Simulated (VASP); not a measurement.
# BaTe (Pm-3m) in VASP: electric field gradients with PBE

Aim: the electric field gradients of BaTe with PBE.

Everything below comes from runs of VASP 6.6.1. Logs are shortened: lines on timing, memory, paths and dates and some standing lists are left out, and cuts for length are marked.

### 1 The structure

Symmetry: Pm-3m, No. 221, cubic system. The conventional cell has a = 4.245 Å, b = 4.245 Å, c = 4.245 Å, α = 90.00°, β = 90.00°, γ = 90.00°. Around Ba (site symmetry m-3m) lie 8 Te at 3.68 Å. Te (site symmetry m-3m) has 8 Ba at 3.68 Å as nearest neighbours.

The cell comes from a database or a generator and needn't be the stable form of this composition.

### 2 Electric field gradients, PBE

The input, INCAR:

```
SYSTEM = BaTe
ALGO = Normal
EDIFF = 1E-8
ENCUT = 520
GGA = PE
ISIF = 2
ISMEAR = 0
LASPH = .TRUE.
LCHARG = .FALSE.
LEFG = .TRUE.
LREAL = .FALSE.
LWAVE = .FALSE.
NBANDS = 15
NELM = 80
PREC = Accurate
SIGMA = 0.01
```

The input, KPOINTS:

```
k-points
0
G
  6 6 6
  0 0 0
```

The input, POSCAR:

```
BaTe
1.0
    4.2447039901      0.0000000000      0.0000000000
    0.0000000000      4.2447039901      0.0000000000
    0.0000000000      0.0000000000      4.2447039901
Ba Te
1 1
Direct
    0.0000000000      0.0000000000      0.0000000000
    0.5000000000      0.5000000000      0.5000000000
```

Potentials or basis: VASP PAW PBE potentials, release 64 (Ba_sv, Te).

On the command line:

```bash
> cat potpaw_PBE.64/Ba_sv/POTCAR potpaw_PBE.64/Te/POTCAR > POTCAR
> mpirun -np 1 vasp_std > vasp.out
```

OUTCAR:

```text
SYSTEM = BaTe
   EDIFF = 1E-8
   ENCUT = 520
   GGA = PE
   ISIF = 2
   ISMEAR = 0
   LASPH = .TRUE.
   LREAL = .FALSE.
   NELM = 80
   PREC = Accurate

 ion  position               nearest neighbor table
   1  0.000  0.000  0.000-   2 3.68   2 3.68   2 3.68   2 3.68   2 3.68   2 3.68   2 3.68   2 3.68

   2  0.500  0.500  0.500-   1 3.68   1 3.68   1 3.68   1 3.68   1 3.68   1 3.68   1 3.68   1 3.68

  LATTYP: Found a simple cubic cell.
 ALAT       =     4.2447039901

  Lattice vectors:

 A1 = (   4.2447039901,   0.0000000000,   0.0000000000)
 A2 = (   0.0000000000,   4.2447039901,   0.0000000000)
 A3 = (   0.0000000000,   0.0000000000,   4.2447039901)

Analysis of symmetry for initial positions (statically):
=====================================================================
 Subroutine PRICEL returns:
 Original cell was already a primitive cell.

 Routine SETGRP: Setting up the symmetry group for a
 simple cubic supercell.

 Subroutine GETGRP returns: Found 48 space group operations
 (whereof 48 operations were pure point group operations)
 out of a pool of 48 trial point group operations.

The static configuration has the point symmetry O_h .

Analysis of symmetry for dynamics (positions and initial velocities):
=====================================================================
 Subroutine PRICEL returns:
 Original cell was already a primitive cell.

 Routine SETGRP: Setting up the symmetry group for a
 simple cubic supercell.

 Subroutine GETGRP returns: Found 48 space group operations
 (whereof 48 operations were pure point group operations)
 out of a pool of 48 trial point group operations.

The dynamic configuration has the point symmetry O_h .

 Subroutine INISYM returns: Found 48 space group operations
 (whereof 48 operations are pure point group operations),
 and found     1 'primitive' translations

----------------------------------------------------------------------------------------

                                     Primitive cell

  volume of cell :      76.4790

  direct lattice vectors                    reciprocal lattice vectors
     4.244703990  0.000000000  0.000000000     0.235587688  0.000000000  0.000000000
     0.000000000  4.244703990  0.000000000     0.000000000  0.235587688  0.000000000
[... 134 lines left out ...]
 fundamental gap:      0.7543131454
 Fermi energy:         4.0418929144

 k-point     1 :       0.0000    0.0000    0.0000
  band No.  band energies     occupation
      1     -24.2061      2.00000
      2      -9.2382      2.00000
      3      -9.2382      2.00000
      4      -9.2382      2.00000
      5      -6.5017      2.00000
      6       3.5302      2.00000
      7       3.5302      2.00000
      8       3.5302      2.00000
      9       4.6623      0.00000
     10       4.6623      0.00000
     11       6.3373      0.00000
     12       8.4652      0.00000
     13       8.4652      0.00000
     14       8.4652      0.00000
[... 329 lines left out ...]
      2      -9.5158      2.00000
      3      -9.5158      2.00000
      4      -9.5158      2.00000
      5      -5.5450      2.00000
      6       0.9613      2.00000
      7       0.9613      2.00000
      8       0.9613      2.00000
      9       8.6853      0.00000
     10       8.6853      0.00000
     11       8.6853      0.00000
     12      10.2407      0.00000
     13      10.2407      0.00000
     14      10.2407      0.00000
     15      10.2954      0.00000

------------------------ aborting loop because EDIFF is reached ----------------------------------------

  FORCE on cell =-STRESS in cart. coord.  units (eV):
  Direction    XX          YY          ZZ          XY          YZ          ZX
  --------------------------------------------------------------------------------------
  -------------------------------------------------------------------------------------
  Total        0.2247446      0.2247446      0.2247446     -0.0000000     -0.0000000     -0.0000000
  in kB        4.7082304      4.7082304      4.7082304     -0.0000000     -0.0000000     -0.0000000
  external PRESSURE =       4.7082304 kB  Pullay stress =       0.0000000 kB

 VOLUME and BASIS-vectors are now :
 -----------------------------------------------------------------------------
  energy-cutoff  :      520.00
  volume of cell :       76.48
      direct lattice vectors                 reciprocal lattice vectors
     4.244703990  0.000000000  0.000000000     0.235587688  0.000000000  0.000000000
     0.000000000  4.244703990  0.000000000     0.000000000  0.235587688  0.000000000
     0.000000000  0.000000000  4.244703990     0.000000000  0.000000000  0.235587688

 POSITION                                       TOTAL-FORCE (eV/Angst)
 -----------------------------------------------------------------------------------
      0.00000      0.00000      0.00000         0.000000      0.000000      0.000000
      2.12235      2.12235      2.12235         0.000000      0.000000      0.000000
 -----------------------------------------------------------------------------------
    total drift:                                0.000000      0.000000     -0.000000

  FREE ENERGIE OF THE ION-ELECTRON SYSTEM (eV)
  ---------------------------------------------------
  free  energy   TOTEN  =        -8.2870233038 eV

  energy  without entropy=       -8.2870233038  energy(sigma->0) =       -8.28702330

 Electric field gradients (V/A^2)
---------------------------------------------------------------------
 ion       V_xx      V_yy      V_zz      V_xy      V_xz      V_yz
---------------------------------------------------------------------
   1       0.000     0.000    -0.000     0.000    -0.000    -0.000
   2      -0.000    -0.000     0.000     0.000    -0.000    -0.000
---------------------------------------------------------------------

 Electric field gradients after diagonalization (V/A^2)
 (convention: |V_zz| > |V_xx| > |V_yy|)
----------------------------------------------------------------------
 ion       V_xx      V_yy      V_zz     asymmetry (V_yy - V_xx)/ V_zz
----------------------------------------------------------------------
   1       0.000     0.000    -0.000       0.048
   2       0.000    -0.000    -0.000       1.356
----------------------------------------------------------------------

           NMR quadrupolar parameters

 Cq : quadrupolar parameter    Cq=e*Q*V_zz/h
 eta: asymmetry parameters     (V_yy - V_xx)/ V_zz
 Q  : nuclear electric quadrupole moment in mb (millibarn)
----------------------------------------------------------------------
 ion       Cq(MHz)       eta       Q (mb)
----------------------------------------------------------------------
   1      -0.000       0.048       1.000
   2      -0.000       1.356       1.000
----------------------------------------------------------------------
```

stdout:

```text
POSCAR found type information on POSCAR BaTe
 POSCAR found :  2 types and       2 ions
 scaLAPACK will be used
 LDA part: xc-table for (Slater+PW92), standard interpolation
 POSCAR, INCAR and KPOINTS ok, starting setup
 FFT: planning ... GRIDC
 FFT: planning ... GRID_SOFT
 FFT: planning ... GRID
 WAVECAR not read
 entering main loop
ion   1

ion   2
```

It took 34 s on 1 thread of AMD EPYC 7R43 (Zen 3), shared host; peak memory 0.15 GiB.

Results:

- Free energy: -8.2870 eV
- Pressure: 0.5 GPa
- Band gap on the k mesh: 0.75 eV, indirect (least direct gap 0.97 eV)

Electric field gradients, principal values (V/Å²):
```
atom    Vxx    Vyy    Vzz
1 Ba  0.000  0.000  0.000
2 Te  0.000  0.000  0.000
```

Caveat: spin-orbit coupling is left out, which moves the levels of the heavy elements. A k mesh can miss the band edges.
